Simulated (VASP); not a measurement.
# Which magnetic order does Pm take?, part 2 of 3

Is Pm a ferromagnet or an antiferromagnet at this level? The start is a computed cell from the Materials Project.

VASP 6.6.1, plane waves and PAW; the level of theory is named at each step.

Still holding for the runs below: The magnetic state follows from one typed start and may not be the lowest. The k-mesh is coarse for a metal.

So far. Step 2 (Magnetic order, start order fm, signs ++++): The largest moment at the end is 4.63 μB, and the moments of the cell sum to 21.34 μB.

## Step 3: Magnetic order, start order AFM 1, signs ++--

This step: PBE, spin-polarised, from moments of both signs; plane waves and PAW (Pm) (VASP 6.6.1).

Contents of INCAR:

```
SYSTEM = Pm
PREC = Accurate
ENCUT = 410
EDIFF = 1E-06
NELM = 150
ISMEAR = 0
SIGMA = 0.05
LREAL = .FALSE.
ALGO = Normal
GGA = PE
NBANDS = 48
ISPIN = 2
MAGMOM = 4 4 -4 -4
LASPH = .TRUE.
LMAXMIX = 6
AMIX = 0.2
BMIX = 1E-04
AMIX_MAG = 0.8
BMIX_MAG = 1E-04
LORBIT = 11
LWAVE = .FALSE.
LCHARG = .TRUE.
```

Contents of POSCAR:

```
Pm
1.0
    3.6761810624      0.0000000000      0.0000000000
   -1.8380905312      3.1836661890      0.0000000000
    0.0000000000      0.0000000000     11.7991114600
Pm
4
Direct
    0.6666666667      0.3333333333      0.7500000000
    0.0000000000      0.0000000000      0.5000000000
    0.3333333333      0.6666666667      0.2500000000
    0.0000000000      0.0000000000      0.0000000000
```

Contents of KPOINTS:

```
Automatic mesh
0
Gamma
6 6 2
0 0 0
```

PAW data sets: Pm (PBE family, release 64).

Started as:

```
$ mpirun -np 1 vasp_std
```

What it wrote:

```text
[... set-up lines as in an earlier step ...]
 entering main loop
       N       E                     dE             d eps       ncg     rms          rms(c)
DAV:   1     0.707973858876E+03    0.70797E+03   -0.19505E+04  2688   0.162E+03
DAV:   2     0.119417364940E+03   -0.58856E+03   -0.55943E+03  3312   0.346E+02
DAV:   3    -0.885590008288E+01   -0.12827E+03   -0.11898E+03  3616   0.184E+02
DAV:   4    -0.239961519341E+02   -0.15140E+02   -0.13197E+02  4992   0.711E+01
DAV:   5    -0.260260592331E+02   -0.20299E+01   -0.18614E+01  5184   0.257E+01    0.567E+01
DAV:   6    -0.406868220522E+02   -0.14661E+02   -0.47012E+01  4632   0.562E+01    0.691E+01
DAV:   7    -0.297388497296E+02    0.10948E+02   -0.49676E+01  4504   0.319E+01    0.235E+01
DAV:   8    -0.579928811293E+02   -0.28254E+02   -0.78366E+01  4672   0.953E+01    0.920E+01
DAV:   9    -0.323602986827E+02    0.25633E+02   -0.11686E+01  5232   0.332E+01    0.547E+01
DAV:  10    -0.339556995690E+02   -0.15954E+01   -0.28690E+01  5232   0.207E+01    0.667E+01
DAV:  11    -0.329655451914E+02    0.99015E+00   -0.55582E-01  4976   0.543E+00    0.602E+01
DAV:  12    -0.311714804050E+02    0.17941E+01   -0.32850E+00  4424   0.126E+01    0.400E+01
DAV:  13    -0.303169927695E+02    0.85449E+00   -0.27214E+00  5104   0.780E+00    0.142E+01
DAV:  14    -0.302814046896E+02    0.35588E-01   -0.37414E-01  5112   0.291E+00    0.787E+00
DAV:  15    -0.303472824467E+02   -0.65878E-01   -0.49070E-01  4824   0.280E+00    0.148E+01
DAV:  16    -0.303609328282E+02   -0.13650E-01   -0.24030E-01  4936   0.187E+00    0.141E+01
DAV:  17    -0.303111108092E+02    0.49822E-01   -0.29691E-02  3936   0.107E+00    0.136E+01
DAV:  18    -0.302745090114E+02    0.36602E-01   -0.21549E-01  4872   0.206E+00    0.194E+01
DAV:  19    -0.302186250752E+02    0.55884E-01   -0.10527E-01  4808   0.144E+00    0.150E+01
DAV:  20    -0.301877856225E+02    0.30839E-01   -0.23334E-01  4568   0.166E+00    0.192E+01
DAV:  21    -0.301188963388E+02    0.68889E-01   -0.41213E-01  4880   0.194E+00    0.136E+01
DAV:  22    -0.302861562936E+02   -0.16726E+00   -0.83485E-01  4384   0.287E+00    0.430E+00
DAV:  23    -0.303005565615E+02   -0.14400E-01   -0.39398E-02  4352   0.130E+00    0.427E+00
DAV:  24    -0.302264553274E+02    0.74101E-01   -0.90807E-02  4792   0.129E+00    0.733E+00
DAV:  25    -0.302487365473E+02   -0.22281E-01   -0.19367E-02  4648   0.662E-01    0.657E+00
DAV:  26    -0.302806432983E+02   -0.31907E-01   -0.78565E-02  4688   0.136E+00    0.410E+00
DAV:  27    -0.303209747500E+02   -0.40331E-01   -0.24563E-01  4520   0.240E+00    0.111E+01
DAV:  28    -0.304056789981E+02   -0.84704E-01   -0.40274E-02  4888   0.128E+00    0.130E+01
DAV:  29    -0.304158832029E+02   -0.10204E-01   -0.77658E-02  4656   0.215E+00    0.931E+00
DAV:  30    -0.304403128204E+02   -0.24430E-01   -0.95440E-02  4992   0.224E+00    0.515E+00
[...]
DAV:  42    -0.304459568154E+02    0.12367E-02   -0.15123E-02  4744   0.544E-01    0.531E-01
DAV:  43    -0.304468699522E+02   -0.91314E-03   -0.10405E-03  4096   0.201E-01    0.167E-01
DAV:  44    -0.304471227431E+02   -0.25279E-03   -0.59861E-04  5128   0.168E-01    0.104E-01
DAV:  45    -0.304472730023E+02   -0.15026E-03   -0.42922E-04  3968   0.124E-01    0.843E-02
DAV:  46    -0.304472873144E+02   -0.14312E-04   -0.28064E-04  4688   0.918E-02    0.783E-02
DAV:  47    -0.304473435984E+02   -0.56284E-04   -0.85610E-05  3992   0.526E-02    0.858E-02
DAV:  48    -0.304473483660E+02   -0.47676E-05   -0.19801E-05  3832   0.263E-02    0.103E-01
DAV:  49    -0.304473509500E+02   -0.25840E-05   -0.15400E-05  3264   0.221E-02    0.298E-02
DAV:  50    -0.304473497897E+02    0.11603E-05   -0.55677E-06  3256   0.209E-02    0.487E-02
DAV:  51    -0.304473508925E+02   -0.11028E-05   -0.33033E-05  3040   0.318E-02    0.668E-02
DAV:  52    -0.304473464878E+02    0.44047E-05   -0.29281E-06  2568   0.191E-02    0.492E-02
DAV:  53    -0.304473459462E+02    0.54165E-06   -0.32784E-06  2072   0.152E-02
   1 F= -.30447346E+02 E0= -.30410676E+02  d E =-.733393E-01  mag=     0.0000
```

Wall time 5 min (1 MPI rank of Intel Xeon 6975P-C (Granite Rapids), shared host); peak memory 0.3 GiB.

From OUTCAR (step 3):

```text
 Found     14 irreducible k-points:

   NELECT =      60.0000    total number of electrons

 E-fermi :   5.7995

 spin component 1
 k-point     1 :       0.0000    0.0000    0.0000
  band No.  band energies     occupation
    ...
     27       5.6601      0.99996
     28       5.6601      0.99996
     29       5.7536      0.90253
     30       5.7898      0.60784
     31       5.7898      0.60783
     32       5.8397      0.12762
     33       5.8482      0.08413
     34       5.8482      0.08412
     35       7.0607      0.00000
     36       7.2369      0.00000
    ...

 k-point     2 :       0.1667    0.0000    0.0000
  band No.  band energies     occupation
    ...
     28       5.6830      0.99951
     29       5.6915      0.99887
     30       5.7609      0.86211
     31       5.7899      0.60716
     32       5.7989      0.50674
     33       5.8543      0.06051
     34       5.8967      0.00298
     35       6.7157      0.00000
     36       6.8263      0.00000
     37       6.9340      0.00000
    ...

 k-point     3 :       0.3333    0.0000    0.0000
  band No.  band energies     occupation
    ...
     26       5.5428      1.00000
     27       5.6327      1.00000
     28       5.7115      0.99356
     29       5.7600      0.86760
     30       5.7604      0.86515
     31       5.8069      0.41643
     32       5.8735      0.01809
     33       5.8795      0.01182
     34       6.0298      0.00000
     35       6.2195      0.00000
    ...

 k-point     4 :       0.5000    0.0000    0.0000
  band No.  band energies     occupation
    ...
     25       5.4963      1.00000
     26       5.5273      1.00000
     27       5.6524      0.99998
     28       5.7057      0.99599
     29       5.7958      0.54096
     30       5.8123      0.35845
     31       5.8593      0.04539
     32       5.8907      0.00493
     33       5.9287      0.00013
     34       5.9999      0.00000
    ...

  Total       -0.2092061     -0.2092061      0.4393150      0.0000000     -0.0000000      0.0000000
  in kB       -2.4272312     -2.4272312      5.0969795      0.0000000     -0.0000000      0.0000000
  external PRESSURE =       0.0808390 kB  Pullay stress =       0.0000000 kB

 POSITION                                       TOTAL-FORCE (eV/Angst)
 -----------------------------------------------------------------------------------
      1.83809      1.06122      8.84933         0.000000     -0.000000     -0.131418
      0.00000      0.00000      5.89956         0.000000     -0.000000      0.131418
     -0.00000      2.12244      2.94978        -0.000000      0.000000     -0.131418
      0.00000      0.00000      0.00000         0.000000     -0.000000      0.131418
 -----------------------------------------------------------------------------------
    total drift:                                0.000000      0.000000      0.001091

  FREE ENERGIE OF THE ION-ELECTRON SYSTEM (eV)
  ---------------------------------------------------
  free  energy   TOTEN  =       -30.4473459462 eV

  energy  without entropy=      -30.3740066500  energy(sigma->0) =      -30.41067630

 total charge
# of ion       s       p       d       f       tot
--------------------------------------------------
    1        2.048   5.497   0.486   4.405  12.436
    2        2.048   5.496   0.494   4.384  12.422
    3        2.048   5.497   0.486   4.405  12.436
    4        2.048   5.496   0.494   4.384  12.422
--------------------------------------------------
tot          8.192  21.985   1.961  17.577  49.715

 magnetization (x)
# of ion       s       p       d       f       tot
--------------------------------------------------
    1       -0.003   0.026   0.204   4.388   4.615
    2       -0.003   0.025   0.215   4.364   4.601
    3        0.003  -0.026  -0.204  -4.388  -4.615
    4        0.003  -0.025  -0.215  -4.364  -4.601
--------------------------------------------------
tot          0.000   0.000   0.000   0.000   0.000

[... 9 parts as in an earlier step ...]

[... 4 further parts left out ...]
```

Numbers from this step:

* electronic cycles: 53
* free energy (TOTEN): -30.45 eV
* energy at zero smearing: -30.41 eV
* Fermi energy: 5.800 eV

Spin moment in the PAW sphere by atom:

```
atom  spin moment in the PAW sphere (μB)
 Pm1                                4.62
 Pm2                                4.60
 Pm3                               -4.62
 Pm4                               -4.60
```

Force by atom:

```csv
atom,x (eV/Å),y (eV/Å),z (eV/Å),size
Pm1,0.000,0.000,-0.131,0.131
Pm2,0.000,0.000,0.131,0.131
Pm3,0.000,0.000,-0.131,0.131
Pm4,0.000,0.000,0.131,0.131
```

Spin density in the ac plane at fractional y = 0.000, with atoms of Pm within 0.2 Å of it.

Values in e/Å³, 24 rows by 14 columns, each cell a mean:
```
-4.2 -3.0 -1.2 -0.2 -0.1  0.0  0.0  0.0  0.0  0.0 -0.1 -0.4 -1.6 -3.4
-0.4 -0.3 -0.2 -0.1  0.0  0.0  0.0  0.0  0.0  0.0  0.0 -0.1 -0.2 -0.4
 0.0  0.0  0.0  0.0  0.0  0.0  0.0  0.0  0.0  0.0  0.0  0.0  0.0  0.0
 0.0  0.0  0.0  0.0  0.0  0.0  0.0  0.0  0.0  0.0  0.0  0.0  0.0  0.0
 0.0  0.0  0.0  0.0  0.0  0.0  0.0  0.0  0.0  0.0  0.0  0.0  0.0  0.0
 0.0  0.0  0.0  0.0  0.0  0.1  0.1  0.1  0.1  0.1  0.0  0.0  0.0  0.0
 0.0  0.0  0.0  0.0  0.0  0.1  0.1  0.0  0.1  0.1  0.0  0.0  0.0  0.0
 0.0  0.0  0.0  0.0  0.0  0.0  0.0  0.0  0.0  0.0  0.0  0.0  0.0  0.0
 0.0  0.0  0.0  0.0  0.0  0.0  0.0  0.0  0.0  0.0  0.0  0.0  0.0  0.0
 0.1  0.1  0.1  0.0  0.0  0.0  0.0  0.0  0.0  0.0  0.0  0.0  0.1  0.1
 1.3  1.0  0.4  0.1  0.0  0.0  0.0  0.0  0.0  0.0  0.1  0.1  0.5  1.1
 6.2  4.4  1.9  0.4  0.1  0.0  0.0  0.0  0.0  0.1  0.1  0.7  2.5  5.0
 4.3  3.1  1.3  0.2  0.1  0.0  0.0  0.0  0.0  0.0  0.1  0.5  1.7  3.5
 0.3  0.3  0.2  0.1  0.0  0.0  0.0  0.0  0.0  0.0  0.0  0.1  0.2  0.3
 0.0  0.0  0.0  0.0  0.0  0.0  0.0  0.0  0.0  0.0  0.0  0.0  0.0  0.0
 0.0  0.0  0.0  0.0  0.0  0.0  0.0  0.0  0.0  0.0  0.0  0.0  0.0  0.0
 0.0  0.0  0.0  0.0  0.0  0.0  0.0  0.0  0.0  0.0  0.0  0.0  0.0  0.0
 0.0  0.0  0.0  0.0  0.0 -0.1 -0.1 -0.1 -0.1 -0.1  0.0  0.0  0.0  0.0
 0.0  0.0  0.0  0.0  0.0 -0.1 -0.1  0.0 -0.1 -0.1  0.0  0.0  0.0  0.0
 0.0  0.0  0.0  0.0  0.0  0.0  0.0  0.0  0.0  0.0  0.0  0.0  0.0  0.0
 0.0  0.0  0.0  0.0  0.0  0.0  0.0  0.0  0.0  0.0  0.0  0.0  0.0  0.0
-0.1 -0.1 -0.1  0.0  0.0  0.0  0.0  0.0  0.0  0.0  0.0  0.0 -0.1 -0.1
-1.4 -1.1 -0.4 -0.1  0.0  0.0  0.0  0.0  0.0  0.0 -0.1 -0.2 -0.6 -1.2
-6.1 -4.4 -1.9 -0.4 -0.1  0.0  0.0  0.0  0.0 -0.1 -0.1 -0.7 -2.5 -4.9
```
Columns run along a (3.7 Å), rows up along c (11.8 Å). Atoms in or near the plane, at fractional coordinates: Pm at (0.00, 0.50), Pm at (0.00, 0.00).

Valence density in the ac plane at fractional y = 0.000, with atoms of Pm within 0.2 Å of it. It is the smooth field of the valence electrons, not physical close to the nuclei.

Ten even steps from '_' (0.1 e/Å³) to '@' (6.0 e/Å³), each cell a mean:
```
%%##++::______________::++%%
::::..__________________..::
____________________________
____________________________
____________________________
____________________________
____________________________
____________________________
____________________________
____________________________
++==::..______________..--==
@@@@**::____________..--##@@
%%##++::______________::++%%
::::..__________________..::
____________________________
____________________________
____________________________
____________________________
____________________________
____________________________
____________________________
____________________________
++==::..______________..--==
@@@@**::____________..--##@@
```
Columns run along a (3.7 Å), rows up along c (11.8 Å). Atoms in or near the plane, at fractional coordinates: Pm at (0.00, 0.50), Pm at (0.00, 0.00).

The largest moment at the end is 4.62 μB, and the moments of the cell sum to 0.00 μB.

## Step 4: Magnetic order, start order AFM 2, signs +-+-

Changes to INCAR since step 3:

```diff
@@ -12,3 +12,3 @@
 ISPIN = 2
-MAGMOM = 4 4 -4 -4
+MAGMOM = 4 -4 4 -4
 LASPH = .TRUE.
@@ -21,2 +21,2 @@
 LWAVE = .FALSE.
-LCHARG = .TRUE.
+LCHARG = .FALSE.
```

POSCAR is that of step 3.

KPOINTS is that of step 3.

Started as:

```
$ mpirun -np 1 vasp_std
```

What it wrote:

```text
[... set-up lines as in an earlier step ...]
 entering main loop
       N       E                     dE             d eps       ncg     rms          rms(c)
DAV:   1     0.707989022983E+03    0.70799E+03   -0.19301E+04  2688   0.161E+03
DAV:   2     0.120678238055E+03   -0.58731E+03   -0.55705E+03  3304   0.346E+02
DAV:   3    -0.839952114084E+01   -0.12908E+03   -0.11978E+03  3640   0.184E+02
DAV:   4    -0.237614134186E+02   -0.15362E+02   -0.13225E+02  4944   0.705E+01
[...]
DAV:   8    -0.667803572813E+02   -0.36478E+02   -0.11634E+02  4512   0.406E+01    0.940E+01
DAV:   9    -0.305334426629E+02    0.36247E+02   -0.59496E+01  4648   0.439E+01    0.432E+01
DAV:  10    -0.345867776318E+02   -0.40533E+01   -0.11091E+01  5088   0.190E+01    0.775E+01
[... 130 further cycles ...]
DAV: 141    -0.297340711125E+02   -0.36490E-03   -0.36894E-05  2968   0.360E-02    0.267E-01
DAV: 142    -0.297342632832E+02   -0.19217E-03   -0.11861E-05  2696   0.227E-02    0.249E-01
DAV: 143    -0.297344774860E+02   -0.21420E-03   -0.44130E-06  2640   0.189E-02    0.247E-01
DAV: 144    -0.297344914972E+02   -0.14011E-04   -0.36828E-06  2560   0.174E-02    0.243E-01
[...]
DAV: 148    -0.297349297874E+02    0.44356E-04   -0.11413E-05  2584   0.137E-02    0.168E-01
DAV: 149    -0.297351197092E+02   -0.18992E-03   -0.14330E-05  2936   0.245E-02    0.184E-01
DAV: 150    -0.297351064568E+02    0.13252E-04   -0.50379E-06  1896   0.107E-02
 -----------------------------------------------------------------------------
|                                                                             |
|           W    W    AA    RRRRR   N    N  II  N    N   GGGG   !!!           |
|           W    W   A  A   R    R  NN   N  II  NN   N  G    G  !!!           |
|           W    W  A    A  R    R  N N  N  II  N N  N  G       !!!           |
|           W WW W  AAAAAA  RRRRR   N  N N  II  N  N N  G  GGG   !            |
|           WW  WW  A    A  R   R   N   NN  II  N   NN  G    G                |
|           W    W  A    A  R    R  N    N  II  N    N   GGGG   !!!           |
|                                                                             |
|     The electronic self-consistency was not achieved in the given           |
|     number of steps (NELM). The forces and other quantities evaluated       |
|     might not be reliable so examine the results carefully. If you find     |
|     spurious results, we suggest increasing NELM, if you were close to      |
|     convergence or switching to a different ALGO or adjusting the           |
|     density mixing parameters otherwise.                                    |
|                                                                             |
 -----------------------------------------------------------------------------

   1 F= -.29735106E+02 E0= -.29676346E+02  d E =-.117521E+00  mag=    -0.0221
```

The job ended after 13 min (1 MPI rank; peak memory 0.31 GiB).

Parts of OUTCAR (step 4):

```text
 spin component 1
 k-point     1 :       0.0000    0.0000    0.0000
  band No.  band energies     occupation
    ...
     24       5.6419      1.00000
     25       5.7166      0.99271
     26       5.7167      0.99267
     27       5.7375      0.96794
     28       5.7376      0.96780
     29       5.8062      0.46405
     30       5.8062      0.46366
     31       5.8314      0.21044
     32       5.8315      0.21016
     33       5.9941      0.00000
    ...

 k-point     2 :       0.1667    0.0000    0.0000
  band No.  band energies     occupation
    ...
     26       5.7172      0.99234
     27       5.7444      0.95116
     28       5.7635      0.86783
     29       5.7834      0.71047
     30       5.7989      0.54590
     31       5.8187      0.32835
     32       5.8295      0.22680
     33       5.8895      0.00719
     34       5.8965      0.00407
     35       6.4080      0.00000
    ...

  Total       -0.7071790     -0.7071790      2.2639217      0.0000000      0.0000000      0.0000000
  in kB       -8.2047665     -8.2047665     26.2662618      0.0000000      0.0000000      0.0000000
  external PRESSURE =       3.2855763 kB  Pullay stress =       0.0000000 kB

 POSITION                                       TOTAL-FORCE (eV/Angst)
 -----------------------------------------------------------------------------------
      1.83809      1.06122      8.84933         0.000000      0.000000      0.000000
      0.00000      0.00000      5.89956         0.000000     -0.000000      0.000000
     -0.00000      2.12244      2.94978        -0.000000     -0.000000     -0.000000
      0.00000      0.00000      0.00000         0.000000     -0.000000      0.000000
 -----------------------------------------------------------------------------------
    total drift:                               -0.000000      0.000000     -0.000000

  FREE ENERGIE OF THE ION-ELECTRON SYSTEM (eV)
  ---------------------------------------------------
  free  energy   TOTEN  =       -29.7351064568 eV

  energy  without entropy=      -29.6175857141  energy(sigma->0) =      -29.67634609

 magnetization (x)
# of ion       s       p       d       f       tot
--------------------------------------------------
    1       -0.005   0.012   0.133   4.405   4.545
    2        0.006  -0.013  -0.140  -4.379  -4.525
    3       -0.005   0.012   0.133   4.405   4.545
    4        0.006  -0.013  -0.140  -4.379  -4.525
--------------------------------------------------
tot          0.002  -0.002  -0.014   0.053   0.039

[... 9 parts as in an earlier step ...]

[... 15 further parts left out ...]
[key lines of the parts left out:]
E-fermi :   5.8030
```

The electronic loop did not meet EDIFF within NELM cycles, so this run is left out of the comparison.

## Step 5: Magnetic order, start order ferri 3, signs +++-

Changes to INCAR since step 4:

```diff
@@ -12,3 +12,3 @@
 ISPIN = 2
-MAGMOM = 4 -4 4 -4
+MAGMOM = 4 4 4 -4
 LASPH = .TRUE.
```

POSCAR is that of step 4.

KPOINTS is that of step 4.

Started as:

```
$ mpirun -np 1 vasp_std
```

What it wrote:

```text
[... set-up lines as in an earlier step ...]
 entering main loop
       N       E                     dE             d eps       ncg     rms          rms(c)
DAV:   1     0.708819572807E+03    0.70882E+03   -0.19653E+04  2688   0.163E+03
DAV:   2     0.119609572404E+03   -0.58921E+03   -0.55940E+03  3296   0.347E+02
DAV:   3    -0.857699914215E+01   -0.12819E+03   -0.11892E+03  3648   0.182E+02
DAV:   4    -0.238790427584E+02   -0.15302E+02   -0.13679E+02  5024   0.710E+01
[...]
DAV:  83    -0.305373951708E+02   -0.24252E-03   -0.10805E-04  4320   0.580E-02    0.422E-02
DAV:  84    -0.305374115416E+02   -0.16371E-04   -0.23153E-05  4320   0.258E-02    0.361E-02
DAV:  85    -0.305374105561E+02    0.98550E-06   -0.74336E-06  3168   0.150E-02
   1 F= -.30537411E+02 E0= -.30503194E+02  d E =-.684333E-01  mag=    10.2121
```

Wall time 7.4 min (1 MPI rank); peak memory 0.3 GiB.

[end of part 2 of 3]

[Lines on the potential files, build, host, timing and source positions are cut from VASP's logs without a mark.]

[Logs are printed without paths, hosts, clocks, repeated set-up lines and the standing remarks that a program may print on its own settings, such as how far it seeks lower states.]

[Hosts, paths, dates, database ids (printed as entryN), source tags and the programs' standing remarks are cut or masked in the printed files.]

[Runs that stopped without an error message from VASP are left out.]

[In band tables of VASP the shares of atoms and orbitals are scaled to a sum of 1 inside the atoms' spheres.]
